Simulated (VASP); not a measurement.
# ZrS2: pressure against volume, fitted and tested on a withheld row

System: ZrS2, 1 Zr and 2 S in the cell, space group P-3m1. From the study “ZrS2 with LDA: from relaxation to properties”.

Method: LDA; plane waves and PAW (Zr_sv, S) (VASP 6.6.1). Settings shared by all rows: PAW datasets (Zr_sv, S), PAW release LDA 64, 7×7×4 k-mesh, ENCUT 400 eV, ISMEAR 0, SIGMA 0.05 eV. Semilocal functionals usually underestimate gaps. Spin-orbit coupling is left out; it would split some degenerate bands. The bonds form layers, and without a dispersion term the spacing between them, and what depends on it, is unreliable. No search among competing phases was made, and a listed structure need not be the one stable at ambient conditions. All values are for a static lattice at zero temperature.

Each row is one run; the cell is scaled evenly and the fractional positions agree within 0.0002.

The table, with one value held back:

| volume (Å³/atom) | pressure (GPa) |
| --- | --- |
| 19.79 | 7.53 |
| 20.212 | 4.76 |
| 20.633 | 2.26 |
| 21.054 | 0.00 |
| 21.475 | -2.05 |
| 21.896 | -3.90 |
| 22.317 | ? |

**Question.** What pressure should the row at volume = 22.317 Å³/atom hold? Fit a suitable law to the other rows.

**Law.** The bulk modulus is B = −dP/d ln V, and it changes with volume, so the pressure is fitted as a parabola in u = ln(V/21.054). In symbols, P = c0 + c1 u + c2 u², with pressure in GPa.

**Fit.** Least squares on 6 rows gives c0 = -0.005906, c1 = -107.894 and c2 = 221.963.

| volume (Å³/atom) | u | computed | fit | computed − fit |
| --- | --- | --- | --- | --- |
| 19.79 | -0.061914 | 7.53 | 7.525 | 0.005 |
| 20.212 | -0.040814 | 4.76 | 4.767 | -0.007 |
| 20.633 | -0.020199 | 2.26 | 2.264 | -0.004 |
| 21.054 | 0 | 0.00 | -0.006 | 0.006 |
| 21.475 | 0.019799 | -2.05 | -2.055 | 0.005 |
| 21.896 | 0.039213 | -3.90 | -3.895 | -0.005 |

At V = 21.054, where u = 0, the slope gives B = −dP/d ln V = 108 GPa. The fit crosses zero pressure at u = -5.5e-5, V = 21.05 Å³/atom.

Shape and fractional positions are held, so this modulus can lie above that of a cell free to relax.

**Prediction.** At volume = 22.317 Å³/atom, u = 0.058258, so the law predicts -5.538 GPa. The computed value is -5.57 GPa, 0.032 below the prediction (0.6 % of it). The row lies beyond the fitted rows, so this is an extrapolation. The miss is 5.9 times the rms residual of the fit, 0.005.

Wall times in the study that this comes from, which may hold more runs than are used here (VASP, SCF, LDA, ZrS2, 3 atoms, k-mesh 7×7×4, cutoff 400 eV): 7 runs, 16 to 18 s each, on 2 MPI ranks of Intel Xeon Platinum 8488C (Sapphire Rapids), shared host.

[Hosts, paths, dates, database ids (printed as entryN), source tags and the programs' standing remarks are cut or masked in the printed files.]

[A measured line is paired with the nearest computed mode of its activity, which favours agreement.]

[In band tables of VASP the shares of atoms and orbitals are scaled to a sum of 1 inside the atoms' spheres.]
